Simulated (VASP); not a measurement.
# KRhO3 (Pm-3m) in VASP: notebook, part 2 of 2

VASP 6.6.1. Earlier steps stand in the parts before.

### Step 3. Relaxation of cell and atoms, BLYP+D3(BJ)

This run uses another cell than the first one, of 12.72 Å³/atom, 1.037 times its volume.

Contents of INCAR:

```
PREC     = Accurate       # precision mode
ENCUT    = 600            # plane-wave cutoff, eV
EDIFF    = 1E-6           # SCF threshold, eV
ISMEAR   = 1              # smearing method
SIGMA    = 0.1            # smearing width, eV
LREAL    = F              # projectors in reciprocal space
LASPH    = T              # aspherical terms in the spheres
NELM     = 100            # most SCF steps
ALGO     = Normal         # electronic algorithm
ISIF     = 3              # what is computed and relaxed
LWAVE    = F              # write WAVECAR
LCHARG   = F              # write CHGCAR
GGA      = B5             # functional
ALDAX    = 1.0          
AGGAX    = 1.0          
AGGAC    = 1.0          
ALDAC    = 0.0          
IVDW     = 12             # dispersion correction
VDW_S6   = 1.0          
VDW_S8   = 2.6996       
VDW_A1   = 0.4298       
VDW_A2   = 4.2359       
IBRION   = 2              # ionic algorithm
NSW      = 80             # ionic steps
EDIFFG   = -0.01          # ionic threshold
```

Contents of KPOINTS:

```
regular mesh
0
Gamma
  7 7 7
```

Contents of POSCAR:

```
KRhO3
1.0
    3.9915800000      0.0000000000      0.0000000000
    0.0000000000      3.9915800000      0.0000000000
    0.0000000000      0.0000000000      3.9915800000
K Rh O
1 1 3
Direct
    0.0000000000      0.0000000000      0.0000000000
    0.5000000000      0.5000000000      0.5000000000
    0.5000000000      0.5000000000      0.0000000000
    0.0000000000      0.5000000000      0.5000000000
    0.5000000000      0.0000000000      0.5000000000
```

Potentials or basis: VASP PAW PBE potentials, release 64 (K_sv, Rh_pv, O).

Command:

```sh
cat potpaw_PBE.64/K_sv/POTCAR potpaw_PBE.64/Rh_pv/POTCAR potpaw_PBE.64/O/POTCAR > POTCAR
mpirun -np 1 vasp_std > vasp.out
```

OUTCAR:

```text
PREC = Accurate
   ENCUT = 600
   EDIFF = 1E-6
   ISMEAR = 1
   LREAL = F
   LASPH = T
   NELM = 100
   ISIF = 3
   GGA = B5
   IVDW = 12
   IBRION = 2
   NSW = 80
   EDIFFG = -0.01
 IVDW          = 12

 ion  position               nearest neighbor table
   1  0.000  0.000  0.000-   3 2.82   4 2.82   5 2.82   4 2.82   5 2.82   3 2.82   4 2.82   4 2.82
                             3 2.82   5 2.82   5 2.82   3 2.82   2 3.46   2 3.46   2 3.46   2 3.46
   2  0.500  0.500  0.500-   3 2.00   4 2.00   5 2.00   3 2.00   5 2.00   4 2.00   1 3.46   1 3.46
                             1 3.46   1 3.46   1 3.46   1 3.46   1 3.46   1 3.46
   3  0.500  0.500  0.000-   2 2.00   2 2.00   1 2.82   1 2.82   1 2.82   1 2.82
   4  0.000  0.500  0.500-   2 2.00   2 2.00   1 2.82   1 2.82   1 2.82   1 2.82
   5  0.500  0.000  0.500-   2 2.00   2 2.00   1 2.82   1 2.82   1 2.82   1 2.82

  LATTYP: Found a simple cubic cell.
 ALAT       =     3.9915800000

  Lattice vectors:

 A1 = (   3.9915800000,   0.0000000000,   0.0000000000)
 A2 = (   0.0000000000,   3.9915800000,   0.0000000000)
 A3 = (   0.0000000000,   0.0000000000,   3.9915800000)

Analysis of symmetry for initial positions (statically):
=====================================================================
 Subroutine PRICEL returns:
 Original cell was already a primitive cell.

 Routine SETGRP: Setting up the symmetry group for a
 simple cubic supercell.

[... 148 lines left out ...]
   LEPSILON=     F    determine dielectric tensor
   LRPA    =     F    only Hartree local field effects (RPA)
 conjugate gradient relaxation of ions
 non-spin polarized calculation
 Methfessel and Paxton  Order N= 1 SIGMA  =   0.10
  energy-cutoff  :      600.00
  volume of cell :       63.60
 maximum number of plane-waves:      2158
 NGX is ok and might be reduce to    32
   NGX = 15   NGY = 15   NGZ = 15

--------------------------------------- Ionic step        1  -------------------------------------------

 number of electron      41.9999991 magnetization

 Free energy of the ion-electron system (eV)
  ---------------------------------------------------
  ext. energy  EPLUGINS =         0.00000000
  ---------------------------------------------------
  free energy    TOTEN  =       -25.54921093 eV

  energy without entropy =      -25.53846841  energy(sigma->0) =      -25.54563009

------------------------ aborting loop because EDIFF is reached ----------------------------------------

 Edisp (eV)   -2.33450

 E8    (eV) :    -1.6758
[... 77 lines left out ...]
--------------------------------------- Ionic step        3  -------------------------------------------

 number of electron      41.9999982 magnetization

 Free energy of the ion-electron system (eV)
  ---------------------------------------------------
  ext. energy  EPLUGINS =         0.00000000
  ---------------------------------------------------
  free energy    TOTEN  =       -25.50012060 eV

  energy without entropy =      -25.48632364  energy(sigma->0) =      -25.49552161

 E-fermi :   3.6946     XC(G=0): -10.5934

 val. band max:        3.6891488120   @ k =   0.4286   0.1429   0.1429
 cond. band min:       3.7009702952   @ k =   0.4286   0.4286   0.1429
 fundamental gap:      0.0118214832
 Fermi energy:         3.6945963289

 k-point     1 :       0.0000    0.0000    0.0000
  band No.  band energies     occupation
      1     -44.4493      2.00000
      2     -44.4493      2.00000
      3     -44.4493      2.00000
      4     -24.0318      2.00000
      5     -14.5680      2.00000
      6     -13.7611      2.00000
[... 585 lines left out ...]
  FREE ENERGIE OF THE ION-ELECTRON SYSTEM (eV)
  ---------------------------------------------------
  free  energy   TOTEN  =       -27.9099172627 eV

  energy  without entropy=      -27.8961202999  energy(sigma->0) =      -27.90531828

 reached required accuracy - stopping structural energy minimisation
```

Run time: 64 s. Hardware: 1 thread of Intel Xeon 6975P-C (Granite Rapids), shared host; peak memory 0.21 GiB.

What came out:

| Quantity | Value |
| --- | --- |
| Free energy | -27.9099 eV |
| Relaxed volume | 12.31 Å³/atom |
| Relaxed cell | a = 3.949 Å, b = 3.949 Å, c = 3.949 Å, α = 90.00°, β = 90.00°, γ = 90.00° |
| Space group after relaxing (to 0.05 Å) | Pm-3m (No. 221) |
| Energy gained by relaxing | 5.2 meV/atom |
| Ionic steps | 3 |
| Pressure after relaxing | 0.0 GPa |
| Band gap on the k mesh | none (metal or under the smearing width) |
| Dispersion energy per atom | -0.482 eV |

Step by step:
| step | energy change (eV) | largest force (eV/Å) | pressure (GPa) | volume (Å³) |
| --- | --- | --- | --- | --- |
| 1 | 0.0000 | 0.0000 | -4.05 | 63.60 |
| 2 | -0.0210 | 0.0000 | 1.91 | 60.68 |
| 3 | -0.0262 | 0.0000 | 0.00 | 61.56 |

Final structure:
```yaml
crystal:
  lattice:
    - [3.94858, 0.00000, 0.00000]
    - [0.00000, 3.94858, 0.00000]
    - [0.00000, 0.00000, 3.94858]
  atoms:
    - { symbol: K, position: [0.00000, 0.00000, 0.00000] }
    - { symbol: Rh, position: [0.50000, 0.50000, 0.50000] }
    - { symbol: O, position: [0.50000, 0.50000, 0.00000] }
    - { symbol: O, position: [0.00000, 0.50000, 0.50000] }
    - { symbol: O, position: [0.50000, 0.00000, 0.50000] }
```

Levels at points of the mesh, in eV from the Fermi level:
```
           k point  band 17  band 18  band 19  band 20  band 21  band 22  band 23  band 24  band 25
(0.00, 0.00, 0.00)    -1.73    -1.73    -1.73    -1.42    -1.42    -1.42    -0.89    -0.89     6.67
```

Caveat: the PAW data sets were made with another functional, which shifts forces and pressure a little; pairwise dispersion overbinds metals, which lowers pressure and volume.

### Step 4. Relaxation of cell and atoms, LDA

This run uses another cell than the first one, of 12.72 Å³/atom, 1.037 times its volume.

Contents of INCAR:

```
  PREC = Accurate
  ENCUT = 600
  EDIFF = 1E-6
  ISMEAR = 1
  SIGMA = 0.1
  LREAL = F
  LASPH = T
  NELM = 60
  ALGO = Normal
  ISIF = 3
  LWAVE = F
  LCHARG = F
  GGA = CA
  IBRION = 2
  NSW = 80
  EDIFFG = -0.01
```

Contents of KPOINTS:

```
Automatic mesh
0
Gamma
  7 7 7
```

POSCAR is that of step 3.

Potentials or basis: VASP PAW LDA potentials, release 64 (K_sv, Rh_pv, O).

Command:

```sh
cat potpaw_LDA.64/K_sv/POTCAR potpaw_LDA.64/Rh_pv/POTCAR potpaw_LDA.64/O/POTCAR > POTCAR
mpirun -np 1 vasp_std > vasp.out
```

It took 42 s on 1 thread of Intel Xeon 6975P-C (Granite Rapids), shared host; peak memory 0.18 GiB.

The run converged. Its results:

```yaml
Free_energy: -31.6053 eV
Relaxed_volume: 11.38 Å³/atom
Relaxed_cell: a = 3.846 Å, b = 3.846 Å, c = 3.846 Å, α = 90.00°, β = 90.00°, γ = 90.00°
Space_group_after_relaxing_to_0.05_Å: Pm-3m (No. 221)
Energy_gained_by_relaxing: 67.6 meV/atom
Ionic_steps: 5
Pressure_after_relaxing: -0.1 GPa
Band_gap_on_the_k_mesh: none (metal or under the smearing width)
```

The path:
| step | energy change (eV) | largest force (eV/Å) | pressure (GPa) | volume (Å³) |
| --- | --- | --- | --- | --- |
| 1 | 0.0000 | 0.0000 | -14.86 | 63.60 |
| 2 | -0.2068 | 0.0000 | 12.90 | 53.34 |
| 3 | -0.3382 | 0.0000 | -0.20 | 56.95 |
| 4 | -0.3382 | 0.0000 | 0.16 | 56.82 |
| 5 | -0.3382 | 0.0000 | -0.06 | 56.91 |

Final structure:
```
CELL_PARAMETERS angstrom
3.84646 0.00000 0.00000
0.00000 3.84646 0.00000
0.00000 0.00000 3.84646
ATOMIC_POSITIONS crystal
K 0.00000 0.00000 0.00000
Rh 0.50000 0.50000 0.50000
O 0.50000 0.50000 0.00000
O 0.00000 0.50000 0.50000
O 0.50000 0.00000 0.50000
```

Levels at points of the mesh, in eV from the Fermi level:
```tsv
k point	band 19	band 20	band 21	band 22	band 23	band 24
(0.00, 0.00, 0.00)	-2.06	-1.67	-1.67	-1.67	-0.89	-0.89
```

### Step 5. Relaxation of cell and atoms, PBEsol+D3(BJ)

This run uses another cell than the first one, of 12.72 Å³/atom, 1.037 times its volume.

Contents of INCAR:

```
PREC = Accurate ; ENCUT = 600
EDIFF = 1E-7 ; ISMEAR = 1
SIGMA = 0.1 ; LREAL = F
LASPH = T ; NELM = 100
ALGO = Normal ; ISIF = 3
LWAVE = F ; LCHARG = F
GGA = PS ; IVDW = 12
IBRION = 2 ; NSW = 80
EDIFFG = -0.01
```

KPOINTS is that of step 4.

POSCAR is that of step 4.

Potentials or basis: VASP PAW PBE potentials, release 64 (K_sv, Rh_pv, O).

Command:

```sh
cat potpaw_PBE.64/K_sv/POTCAR potpaw_PBE.64/Rh_pv/POTCAR potpaw_PBE.64/O/POTCAR > POTCAR
mpirun -np 1 vasp_std > vasp.out
```

It took 37 s on 1 thread of Intel Xeon 6975P-C (Granite Rapids), shared host; peak memory 0.22 GiB.

It converged, with:

```yaml
Free_energy: -30.2586 eV
Relaxed_volume: 11.56 Å³/atom
Relaxed_cell: a = 3.867 Å, b = 3.867 Å, c = 3.867 Å, α = 90.00°, β = 90.00°, γ = 90.00°
Space_group_after_relaxing_to_0.05_Å: Pm-3m (No. 221)
Energy_gained_by_relaxing: 48.6 meV/atom
Ionic_steps: 3
Pressure_after_relaxing: -0.1 GPa
Band_gap_on_the_k_mesh: none (metal or under the smearing width)
Dispersion_energy_per_atom: -0.209 eV
```

The path:
| step | energy change (eV) | largest force (eV/Å) | pressure (GPa) | volume (Å³) |
| --- | --- | --- | --- | --- |
| 1 | 0.0000 | 0.0000 | -12.52 | 63.60 |
| 2 | -0.1656 | 0.0000 | 9.06 | 54.88 |
| 3 | -0.2428 | 0.0000 | -0.07 | 57.81 |

Final structure:
```yaml
crystal:
  lattice:
    - [3.86670, 0.00000, 0.00000]
    - [0.00000, 3.86670, 0.00000]
    - [0.00000, 0.00000, 3.86670]
  atoms:
    - { symbol: K, position: [0.00000, 0.00000, 0.00000] }
    - { symbol: Rh, position: [0.50000, 0.50000, 0.50000] }
    - { symbol: O, position: [0.50000, 0.50000, 0.00000] }
    - { symbol: O, position: [0.00000, 0.50000, 0.50000] }
    - { symbol: O, position: [0.50000, 0.00000, 0.50000] }
```

Levels at points of the mesh, in eV from the Fermi level:
| k point | band 17 | band 18 | band 19 | band 20 | band 21 | band 22 | band 23 | band 24 | band 25 |
| --- | --- | --- | --- | --- | --- | --- | --- | --- | --- |
| (0.00, 0.00, 0.00) | -1.99 | -1.99 | -1.99 | -1.62 | -1.62 | -1.62 | -0.91 | -0.91 | 6.71 |

Caveat: the PAW data sets were made with another functional, which shifts forces and pressure a little; pairwise dispersion overbinds metals, which lowers pressure and volume.

### Step 6. The runs side by side

```csv
task,level,potentials or basis,cell,cutoff (eV),gap on the mesh (eV),pressure (GPa),relaxed volume (Å³/atom)
single point,BLYP+D3(BJ),"VASP PAW PBE potentials, release 64 (K_sv, Rh_pv, O)","Pm-3m, 12.27 Å³/atom",520,none,0.6,-
relaxation of cell and atoms,BLYP+D3(BJ),"VASP PAW PBE potentials, release 64 (K_sv, Rh_pv, O)",relaxed,600,none,0.0,12.31
relaxation of cell and atoms,LDA,"VASP PAW LDA potentials, release 64 (K_sv, Rh_pv, O)",relaxed,600,none,-0.1,11.38
relaxation of cell and atoms,PBEsol+D3(BJ),"VASP PAW PBE potentials, release 64 (K_sv, Rh_pv, O)",relaxed,600,none,-0.1,11.56
```

Alike in all rows: no spin polarisation; k mesh 7 × 7 × 7; smearing methfessel-paxton 0.1 eV.

Caveats: the PAW data sets were made with another functional, which shifts forces and pressure a little (some runs); pairwise dispersion overbinds metals, which lowers pressure and volume (some runs).

Total energies depend on the potentials used, so only differences within one code and one set of settings carry meaning.
